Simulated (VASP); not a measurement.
Set up this calculation in VASP 6.6.1, as the native input.

```
Task                   : single point
Functional             : PBEsol
Potentials or basis    : VASP PAW PBE potentials, release 64 (Ti_sv, Pd)
Cutoff                 : 500 eV
k mesh                 : 16 × 16 × 16
Occupations            : methfessel-paxton, width 0.1 eV
Spin                   : no spin polarisation
Dipole correction      : no
Further INCAR settings : ALGO = Normal; EDIFF = 1e-06; NBANDS = 18
```

The structure of TiPd lies in POSCAR:

```
TiPd
1.0
    3.1323841855      0.0000000000      0.0000000000
    0.0000000000      3.1323841855      0.0000000000
    0.0000000000      0.0000000000      3.1323841855
Ti Pd
1 1
Direct
    0.5000000000      0.5000000000      0.5000000000
    0.0000000000      0.0000000000      0.0000000000
```

These files were run (other wordings do the same):

INCAR

```
SYSTEM = TiPd
  PREC = Accurate
  ENCUT = 500
  EDIFF = 1E-6
  ISMEAR = 1
  SIGMA = 0.1
  LREAL = .FALSE.
  LASPH = .TRUE.
  NELM = 120
  ALGO = Normal
  ISIF = 2
  LWAVE = .FALSE.
  LCHARG = .TRUE.
  GGA = PS
  LELF = .TRUE.
  LVHAR = .TRUE.
  NBANDS = 18
  GGA_COMPAT = .FALSE.
```

KPOINTS

```
Automatic mesh
0
G
  16 16 16
  0 0 0
```

Potentials or basis: VASP PAW PBE potentials, release 64 (Ti_sv, Pd).

Command:

```bash
$ cat potpaw_PBE.64/Ti_sv/POTCAR potpaw_PBE.64/Pd/POTCAR > POTCAR
$ mpirun -np 1 vasp_std > vasp.out
```

It gave:

| Quantity | Value |
| --- | --- |
| Pressure | -0.1 GPa |
| Band gap on the k mesh | zero (bands 11 and 12 overlap by 2.28 eV) |

Caveat: the PAW data sets were made with another functional, which shifts forces and pressure a little.

Wall time 66 s on 1 thread of Intel Xeon 8481C, with other jobs on the host, peak memory 0.21 GiB.
